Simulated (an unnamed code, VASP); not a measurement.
**AlRu in two plane-wave programs**

Wanted: the spread between two codes on one cell, functional and k mesh. The structure shown is the end of the unnamed-code relaxation below.

Calculated with the unnamed code; plane waves, with VASP 6.6.1 beside it; PBEsol.

**1. Starting point**

Symmetry: Cmmm, No. 65, orthorhombic system. The conventional cell has a = 4.040 Å, b = 4.230 Å, c = 3.033 Å, α = 90.00°, β = 90.00°, γ = 90.00°. Nearest to Al lie 8 Ru at 2.53 to 2.60 Å. Ru has 8 Al at 2.53 to 2.60 Å nearest. Farther neighbours are not listed.

**2. The unnamed code: relaxation, PBEsol**

The unnamed code runs on its PAW soft_1 files.

This run makes the geometry at which the two programs are then compared.

The input, input.yaml:

```yaml
crystal:
  lattice:
    - [2.9220154653, -0.065049275, 0.0]
    - [-0.065049275, 2.9220154653, 0.0]
    - [0.0, 0.0, 3.0175571524]
  atoms:
    - { symbol: Al, position: [0.0, 0.0, 0.0] }
    - { symbol: Ru, position: [0.5, 0.5, 0.5] }
  conventional_axes: [[1, 1, 0], [-1, 1, 0], [0, 0, 1]]
kpoints:
  mp_grid: { grid: [16, 16, 16] }
hamiltonian:
  xc: pbesol
  pseudopotentials: { kind: paw, paw: { folder: soft_1 }, xc_functional: pbe }
scf:
  occupations: { method: methfessel_paxton, width: 0.2 }
output:
  forces: true
  stress: true
  eigenvalues: true
relax:
  adjacent_minimum: "off"
  f_tol: 0.001
  max_steps: 60
  cell: { stress_tol: 0.01, fix: [a, angles] }
```

Command:

```
$ dft run input.yaml --threads 4 --pin off --max-ram 10240MiB --backend cpu --events-out ev --progress --plain --runs-dir out
```

Numbers of over 12 decimals in the logs are rounded to 6 here.

Output:

```text
Engine: dft, x86_64-unknown-linux-gnu
Pseudopotentials: kind: paw
Pseudopotential: Al, paw, valence charge 3, recommended cutoff 420 eV (normal), soft_1/Al.paw
Pseudopotential: Ru, paw, valence charge 16, recommended cutoff 420 eV (normal), soft_1/Ru.paw
Functional definition: PBEsol
  exchange = pbesol_x
  correlation = pbesol_c
Crystal: 2 atoms, lattice volume = 25.752 Å³
Basis set: ecut = 420 eV, 479 PW (Γ), exchange–correlation on 40×40×48 points (8 copies of the dense FFT grid, shifted against one another)
Bands: 14, of which v1, the nominal top of the filled ones, is band 10 counted from 1 (9 counted from 0)
Symmetry: 8 space group operations
Space group: Cmmm (ITA 65), of the structure as read, at distance tolerance 3.0e-5 Å
k-points: 657 of 4096
Non-local potential: Al, projectors of the file, l = 0: 2, l = 1: 2, l = 2: 1
Non-local potential: Ru, projectors of the file, l = 0: 3, l = 1: 2, l = 2: 2, l = 3: 1
PAW form: soft (Blöchl's): semilocal exchange-correlation on the pseudo side does not see the compensation charge
PAW frozen core: Al, regenerated for the run's functional, and the local potential with it (the file was generated under x = pbe(κ = 0.804, μ = 0.219515), c = pbe(β = 0.066725))
PAW frozen core: Ru, regenerated for the run's functional, and the local potential with it (the file was generated under x = pbe(κ = 0.804, μ = 0.219515), c = pbe(β = 0.066725))
PAW one-centre angular grid: Al, 110 points (default); XC on 64 Gauss nodes
PAW one-centre angular grid: Ru, 590 points (default); XC on 64 Gauss nodes
Initial density: superposition of atomic densities (chi_scale 0.1, normalization cell, long waves kept (reshape's long-wave potential 0.00 eV rms))
Initial wavefunctions: pseudopotential atomic-orbital guess
Functional: x = pbesol(κ = 0.804, μ = 0.123457), c = pbesol(β = 0.046)
SCF iter   1: F=—  HF=-6343.332341 eV  |F-HF|=—  |Δ(HF+E_count)|=         —  Δρ=1.18e-1  dr2=4.17e0  ethr=3.10e-3  ⟨swp⟩=4.9  Hψ=44541  notcnv=0
preconditioner: auto → none  [metal: Δε(μ)=0.002 eV  Ē_g=9.083 eV  σ=0.200 eV  W_gap=0.01  n_scr=6 (ndim 8)  ℏωp=24.3 eV  f_vac=0.000  D(μ)=1.40/eV (n_scr^D=18)  sad-step TF]
SCF iter   2: F=—  HF=-6342.671954 eV  |F-HF|=—  |Δ(HF+E_count)|=   6.60e-1  S|Δr|=    0.00e0  Δρ=6.98e-2  dr2=1.53e0  ethr=3.10e-3  ⟨swp⟩=2.9  Hψ=21443  notcnv=0  defer=49
SCF iter   3: F=—  HF=-6342.306887 eV  |F-HF|=—  |Δ(HF+E_count)|=   3.65e-1  S|Δr|=    0.00e0  Δρ=4.01e-3  dr2=4.16e-3  ethr=3.10e-3  ⟨swp⟩=2.1  Hψ=15396  notcnv=0  defer=49
SCF iter   4: F=—  HF=-6342.306425 eV  |F-HF|=—  |Δ(HF+E_count)|=   4.62e-4  S|Δr|=    0.00e0  Δρ=4.89e-4  dr2=2.16e-5  ethr=2.19e-5  ⟨swp⟩=1.3  Hψ=14853  notcnv=0  defer=49
SCF iter   5: F=—  HF=-6342.306466 eV  |F-HF|=—  |Δ(HF+E_count)|=   4.11e-5  S|Δr|=    0.00e0  Δρ=2.08e-4  dr2=9.41e-6  ethr=1.14e-7  ⟨swp⟩=2.0  Hψ=15374  notcnv=0  defer=49
SCF iter   6: F=—  HF=-6342.306463 eV  |F-HF|=—  |Δ(HF+E_count)|=   3.37e-6  S|Δr|=    0.00e0  Δρ=3.57e-5  dr2=1.40e-7  ethr=4.95e-8  ⟨swp⟩=2.8  Hψ=15124  notcnv=0  defer=49
SCF iter   7: F=-6342.306463 eV  HF=-6342.306463 eV  |F-HF|=5.84e-9  |Δ(HF+E_count)|=   9.74e-9  S|Δr|=    0.00e0  Δρ=6.18e-6  dr2=6.23e-9  ethr=5.26e-10  ⟨swp⟩=5.2  Hψ=36800  notcnv=0
the search or the solves at the SCF's close seem to have found levels that the self-consistency loop had missed (the run counts 1). By its estimate they hold under 1e-12 electrons; where the run keeps them, the occupations were computed again with them
SCF 1 converged in 7 iterations: F = -6342.306463 eV  dr2 = 6.23e-9
  greatest PAW one-centre occupation: 1.000 electrons in one spin orbital (limit 2), on the Ru atom at site 1 (counted from 0), in its partial waves of l = 0
relax step   1: F+E_penalty+E_count = -6342.30646301 eV  Δ(F+E_penalty+E_count) = +0.000e0 eV  max|allowed force component| = 2.534e-29 eV/Å  Δτ_max = 0.0000 Å  P = +5.786 GPa  Ω = 25.752 Å³  fix = [a, alpha, beta, gamma]  reactions: a +14.062 GPa  (7 SCF iters, dr2 threshold 1.00e-7 eV, accepted)
[...]
relax step   2: F+E_penalty+E_count = -6342.30725163 eV  Δ(F+E_penalty+E_count) = -7.886e-4 eV  max|allowed force component| = 1.522e-28 eV/Å  Δτ_max = 0.0000 Å  P = +4.081 GPa  Ω = 25.941 Å³  energy of the carried Pulay correction = -1.587e-4 eV  fix = [a, alpha, beta, gamma]  reactions: a +12.649 GPa  (4 SCF iters, dr2 threshold 2.00e-7 eV, accepted)
[...]
relax step   3: F+E_penalty+E_count = -6342.30728270 eV  Δ(F+E_penalty+E_count) = -3.107e-5 eV  max|allowed force component| = 6.311e-30 eV/Å  Δτ_max = 0.0000 Å  P = +4.262 GPa  Ω = 25.921 Å³  energy of the carried Pulay correction = -1.414e-4 eV  fix = [a, alpha, beta, gamma]  reactions: a +12.795 GPa  (3 SCF iters, dr2 threshold 1.21e-7 eV, accepted)
[...]
relax step   4: F+E_penalty+E_count = -6342.30742136 eV  Δ(F+E_penalty+E_count) = -1.387e-4 eV  max|allowed force component| = 6.311e-30 eV/Å  Δτ_max = 0.0000 Å  P = +4.264 GPa  Ω = 25.921 Å³  fix = [a, alpha, beta, gamma]  reactions: a +12.795 GPa  stress off target by 3.08e-3 GPa on what of the cell is left free  SCF on the basis re-selected at this cell (its energy is not comparable with the rows above)  (5 SCF iters)
basis re-selected at this cell: Δ(F+E_penalty+E_count) = -1.387e-4 eV, ΔP = +0.003 GPa vs the last step (what re-selecting the basis moved, of the pressure what is left beyond the Pulay correction that the steps carried, after the strain that the cell walked since its last selection, with what the two solves' SCF thresholds leave and, on support functions, any second-order correction that the steps lacked; it is no m [...]
SCF converged after 5 iterations
Stability not checked: this state was not tested for a lower state beside it, because cold or Methfessel-Paxton smearing, or corrected tetrahedra, fill the levels in a way that the test cannot read (fill_not_monotonic; see scf.lower_state_search)
Free energy (F): -6342.307421 eV
Harris-Foulkes:  -6342.307421 eV  (|F-HF|=9.09e-13)
Internal energy: -6342.306302 eV  (E = F + TS)
E sigma→0 (E₀):  -6342.307142 eV
Entropy (-TS):   -0.001119 eV (-0.560 meV/atom)
Fermi energy:    16.536839 eV
--- Per-component energies (eV) ---
  E_band       = -112.929025
  E_kinetic    = 489.777086
  E_local      = -1782.733745  (includes V_loc(G=0)·N_el)
  E_nonlocal   = 427.718967
  E_hartree    = 646.217970
  E_xc         = -208.898239
  E_vxc        = -246.972642  (∫ρ·V_xc dr)
  E_paw        = -3898.766927  (= ΣΔE_a)
  E_vpaw       = -293.155290  (= ΣTr[D̂ρ^β])
  E_aug_tail   = 0.000647  (compensation charges beyond the density's cutoff)
  E_ewald      = -2015.894496
  E_core_change = 0.272436  (= ΣΔE_core)
  E_smearing   = -0.001119  (= −TS)
  E_closure    = -0.000000  (closes the sum)
  Σ components = -6342.307421   (vs F -6342.307421, Δ=0.00e0)
--- Forces (eV/Å), atoms counted from 1 ---
  atom   1  Al     0.00000000     0.00000000     0.00000000
  atom   2  Ru    -0.00000000     0.00000000     0.00000000
  max |Σ_I F_I| component: 1.26e-29 eV/Å
--- Stress (GPa, compression-positive) ---
        6.396017       6.399098       0.000000
        6.399098       6.396017       0.000000
        0.000000       0.000000       0.000603
  P = ⅓ Tr σ = 4.2642 GPa (42.642 kbar)
--- Band table (eV; the first three rows and the last of 657) ---
  k-point 0: bands = [... 6 lower, 12.7673, 16.5240, 16.7595, 16.8534, 21.9932, 23.1125, 23.1711, 27.5892]
  k-point 1: bands = [... 6 lower, 12.7917, 16.4370, 16.6785, 16.8616, 21.6730, 23.2652, 23.3073, 27.4027]
  k-point 2: bands = [... 6 lower, 12.8625, 16.2052, 16.4618, 16.8847, 20.9227, 23.6900, 23.6934, 26.9100]
  k-point 656: bands = [... 6 lower, 11.8205, 18.0755, 18.3611, 19.2156, 20.3967, 20.6525, 21.1868, 24.9244]
--- Relaxed structure (3 steps of the walk, 3 accepted, 1 SCFs on fresh bases) ---
  F+E_penalty+E_count = -6342.30742136 eV   max|allowed force component| = 6.311e-30 eV/Å   (the final SCF, on the basis selected at the relaxed cell)
  cell:  # Å, volume = 25.9206 Å³
    - [2.923969, -0.067003, 0.0]
    - [-0.067003, 2.923969, 0.0]
    - [0.0, 0.0, 3.033385]
  atoms:
    - { symbol: Al, position: [0, 0, 0.0] }
    - { symbol: Ru, position: [0.5, 0.5, 0.500000] }
```

Run time: 9.2 s. Hardware: 4 threads of Intel Xeon Platinum 8488C (Sapphire Rapids), shared host; peak memory 0.59 GiB.

In the SCF lines HF is the Harris–Foulkes energy and dr2 the Hartree energy of the density residual, in eV; the loop may stop once dr2 is under the threshold and the program's other checks hold. Hψ counts applications of the Hamiltonian.

**3. VASP: single point, PBEsol, pair 1**

The same cell, functional, mesh and smearing now go to VASP, with its own data sets.

Lines of VASP's logs that name or quote its potential files are left out.

The input, INCAR:

```
SYSTEM = AlRu
PREC = Accurate
ENCUT = 500
EDIFF = 1E-06
NELM = 120
ISMEAR = 1
SIGMA = 0.2
LREAL = .FALSE.
ALGO = Normal
GGA = PS
NBANDS = 14
LASPH = .TRUE.
LORBIT = 11
LWAVE = .FALSE.
LCHARG = .FALSE.
ISIF = 2
GGA_COMPAT = .FALSE.
KPAR = 2
```

The input, POSCAR:

```
AlRu
1.0
    2.9239693197     -0.0670031294      0.0000000000
   -0.0670031294      2.9239693197      0.0000000000
    0.0000000000      0.0000000000      3.0333847968
Al Ru
1 1
Direct
    0.0000000000      0.0000000000      0.0000000000
    0.5000000000      0.5000000000      0.5000000000
```

The input, KPOINTS:

```
Automatic mesh
0
Gamma
16 16 16
0 0 0
```

PAW data sets: Al and Ru_pv (PBE family, release 64).

Command:

```
$ mpirun -np 2 vasp_std
```

Output:

```text
[banner, memory and clock lines left out]
running    2 mpi-ranks, on    1 nodes
 distrk:  each k-point on    1 cores,    2 groups
 distr:  one band on    1 cores,    1 groups

 POSCAR found type information on POSCAR AlRu
 POSCAR found :  2 types and       2 ions
|                                                                             |
|               ----> ADVICE to this user running VASP <----                  |
|                                                                             |
|     You enforced a specific xc type in the INCAR file but a different       |
|     [... a line on the potential file left out ...]
|     I HOPE YOU KNOW WHAT YOU ARE DOING!                                     |
|                                                                             |

 LDA part: xc-table for (Slater+PW92), standard interpolation
 POSCAR, INCAR and KPOINTS ok, starting setup
 FFT: planning ... GRIDC
 FFT: planning ... GRID_SOFT
 FFT: planning ... GRID
 WAVECAR not read
 entering main loop
       N       E                     dE             d eps       ncg     rms          rms(c)
DAV:   1     0.112641841811E+03    0.11264E+03   -0.92116E+03 18892   0.110E+03
DAV:   2    -0.143780810761E+02   -0.12702E+03   -0.12130E+03 20358   0.316E+02
DAV:   3    -0.162553982812E+02   -0.18773E+01   -0.18666E+01 22524   0.408E+01
DAV:   4    -0.162707327035E+02   -0.15334E-01   -0.15330E-01 23276   0.372E+00
DAV:   5    -0.162710131780E+02   -0.28047E-03   -0.28046E-03 23518   0.439E-01    0.141E+01
DAV:   6    -0.155690174467E+02    0.70200E+00   -0.30049E+00 19044   0.200E+01    0.248E+00
DAV:   7    -0.154938873751E+02    0.75130E-01   -0.22820E-01 19668   0.566E+00    0.227E+00
DAV:   8    -0.154752176371E+02    0.18670E-01   -0.20543E-02 23766   0.116E+00    0.220E-01
DAV:   9    -0.154750150233E+02    0.20261E-03   -0.68315E-04 22540   0.167E-01    0.145E-01
DAV:  10    -0.154750050929E+02    0.99304E-05   -0.37662E-05 23498   0.703E-02    0.152E-02
DAV:  11    -0.154750029846E+02    0.21082E-05   -0.56779E-06 23274   0.282E-02    0.892E-03
DAV:  12    -0.154750027786E+02    0.20606E-06   -0.17586E-07 16340   0.475E-03
   1 F= -.15475003E+02 E0= -.15474629E+02  d E =-.112068E-02
```

Parts of OUTCAR (step 3):

```text
ion  position               nearest neighbor table
   1  0.000  0.000  0.000-   2 2.53   2 2.53   2 2.53   2 2.53   2 2.60   2 2.60   2 2.60   2 2.60

  LATTYP: Found a base centered orthorhombic cell.
 ALAT       =     4.0403603336
 B/A-ratio  =     1.0469050909
 C/A-ratio  =     0.7507708586

 Subroutine GETGRP returns: Found  8 space group operations
 (whereof  8 operations were pure point group operations)

The static configuration has the point symmetry D_2h.

 Found    657 irreducible k-points:

   k-points           NKPTS =    657   k-points in BZ     NKDIM =    657   number of bands    NBANDS=     14

   dimension x,y,z NGX =    24 NGY =   24 NGZ =   24
   dimension x,y,z NGXF=    48 NGYF=   48 NGZF=   48

   ENCUT  =  500.0 eV  36.75 Ry    6.06 a.u.   5.33  5.33  5.53*2*pi/ulx,y,z

   NELECT =      17.0000    total number of electrons

 k-points in reciprocal lattice and weights: Automatic mesh
   0.00000000  0.00000000  0.00000000       0.000
   0.06250000  0.00000000  0.00000000       0.001
   0.12500000  0.00000000  0.00000000       0.001
   0.18750000  0.00000000  0.00000000       0.001
   0.25000000  0.00000000  0.00000000       0.001
   0.31250000  0.00000000  0.00000000       0.001
   0.37500000  0.00000000  0.00000000       0.001
   0.43750000  0.00000000  0.00000000       0.001
   0.50000000  0.00000000  0.00000000       0.000
[...]
-0.43750000  0.43750000  0.50000000       0.000
   0.50000000  0.50000000  0.50000000       0.000

 average (electrostatic) potential at core
       1 -67.7634       2 -67.5624

 E-fermi :  11.0806

 k-point     1 :       0.0000    0.0000    0.0000
  band No.  band energies     occupation
    ...
      3     -30.6273      2.00000
      4       1.1847      2.00000
      5       7.2678      2.00000
      6       7.3109      2.00000
      7      11.0683      1.10314
      8      11.3035     -0.06661
      9      11.3978     -0.04739
     10      16.5420      0.00000
     11      17.6643      0.00000
     12      17.7221      0.00000
    ...

 k-point     2 :       0.0625    0.0000    0.0000
  band No.  band energies     occupation
    ...
      3     -30.6310      2.00000
      4       1.2639      2.00000
      5       7.3001      2.00000
      6       7.3430      2.00000
      7      10.9975      1.64019
      8      11.2651     -0.03031
      9      11.2992     -0.06458
     10      16.7172      0.00000
     11      17.2717      0.00000
     12      17.8496      0.00000
    ...

 k-point     3 :       0.1250    0.0000    0.0000
  band No.  band energies     occupation
    ...
      4       1.4986      2.00000
      5       7.3895      2.00000
      6       7.4271      2.00000
      7      10.7300      2.03260
      8      11.0388      1.34482
      9      11.2536     -0.00969
     10      16.3484      0.00000
     11      17.1934      0.00000
     12      18.2722      0.00000
     13      21.6025      0.00000
    ...

  Total        1.0576913      1.0576913      0.0197276      1.0386191      0.0000000      0.0000000
  in kB       65.3769276     65.3769276      1.2193813     64.1980546      0.0000000      0.0000000
  external PRESSURE =      43.9910788 kB  Pullay stress =       0.0000000 kB

  energy-cutoff  :      500.00
  volume of cell :       25.92
      direct lattice vectors                 reciprocal lattice vectors
     2.923969320 -0.067003129  0.000000000     0.342180533  0.007841110  0.000000000
    -0.067003129  2.923969320  0.000000000     0.007841110  0.342180533  0.000000000
     0.000000000  0.000000000  3.033384797     0.000000000  0.000000000  0.329664737

 POSITION                                       TOTAL-FORCE (eV/Angst)
 -----------------------------------------------------------------------------------
      0.00000      0.00000      0.00000         0.000000      0.000000      0.000000
      1.42848      1.42848      1.51669        -0.000000      0.000000      0.000000
 -----------------------------------------------------------------------------------
    total drift:                                0.000000     -0.000000     -0.000000

  FREE ENERGIE OF THE ION-ELECTRON SYSTEM (eV)
  ---------------------------------------------------
  free  energy   TOTEN  =       -15.4750027786 eV

  energy  without entropy=      -15.4738820955  energy(sigma->0) =      -15.47462922

 total charge
# of ion       s       p       d       tot
------------------------------------------
    1        0.396   0.434   0.000   0.830
    2        0.348   6.261   6.241  12.850
--------------------------------------------------
tot          0.743   6.695   6.241  13.679

[... 3 further parts left out ...]
```

This run has no spin polarisation. Its electron count is odd, so without a moment it is a metal by construction.

**4. Comparison**

Known differences besides the potentials themselves: the data sets hold 19 valence electrons in the unnamed code (on its PAW soft_1 files) and 17 in VASP; the cutoff is 420 eV in the unnamed code and 500 eV in VASP; the unnamed code makes its cores anew for this functional, VASP keeps those of its PBE data sets; the unnamed code's pressure holds a Pulay correction, VASP's none. Total energies have different zeros and are not compared.

Both answers:

```
      quantity  unnamed  VASP  difference
pressure (GPa)    4.26  4.40       -0.13
```

**5. The unnamed code: relaxation, PBEsol**

This run makes the geometry at which the two programs are then compared. The cell compared in this pair holds 26.24 Å³, against 25.92 Å³ for the pair before.

The structure compared here is the end of the unnamed-code relaxation.

input.yaml: that of step 2 with these lines changed.

```diff
@@ -2,5 +2,5 @@
   lattice:
-    - [2.9220154653, -0.065049275, 0.0]
-    - [-0.065049275, 2.9220154653, 0.0]
-    - [0.0, 0.0, 3.0175571524]
+    - [2.9611264159, -0.0148800322, 0.0]
+    - [-0.0148800322, 2.9611264159, 0.0]
+    - [0.0, 0.0, 2.9760064482]
   atoms:
```

Command:

```
$ dft run input.yaml --threads 4 --pin off --max-ram 10240MiB --backend cpu --events-out ev --progress --plain --runs-dir out
```

Output:

```text
[...]
Crystal: 2 atoms, lattice volume = 26.094 Å³
Basis set: ecut = 420 eV, 485 PW (Γ), exchange–correlation on 40×40×40 points (8 copies of the dense FFT grid, shifted against one another)
Bands: 14, of which v1, the nominal top of the filled ones, is band 10 counted from 1 (9 counted from 0)
Symmetry: 8 space group operations
[...]
k-points: 657 of 4096
[...]
k-point 656: bands = [... 6 lower, 11.5577, 17.9168, 17.9833, 18.9962, 20.3447, 20.3872, 20.5328, 24.9226]
--- Relaxed structure (3 steps of the walk, 3 accepted, 1 SCFs on fresh bases) ---
[...]
cell:  # Å, volume = 26.2386 Å³
    - [2.962864, -0.016618, 0.0]
    - [-0.016618, 2.962864, 0.0]
    - [0.0, 0.0, 2.989030]
  atoms:
    - { symbol: Al, position: [0, 0, 0.0] }
    - { symbol: Ru, position: [0.500000, 0.500000, 0.5] }
[key lines of the parts left out:]
SCF converged after 6 iterations
Free energy (F): -6342.347025 eV
Fermi energy:    16.290050 eV
P = ⅓ Tr σ = 1.0297 GPa (10.297 kbar)
```

It took 9.6 s on 4 threads of Intel Xeon Platinum 8488C (Sapphire Rapids), shared host; peak memory 0.59 GiB.

(Continued in part 2 of 2.)

[Lines on the potential files, build, host, timing and source positions are cut from VASP's logs without a mark.]

[Logs are printed without paths, hosts, clocks, repeated set-up lines and the standing remarks that a program may print on its own settings, such as how far it seeks lower states.]

[Hosts, paths, dates, database ids (printed as entryN), source tags and the programs' standing remarks are cut or masked in the printed files.]

[VASP runs that did not converge can be left out without a line of their own.]
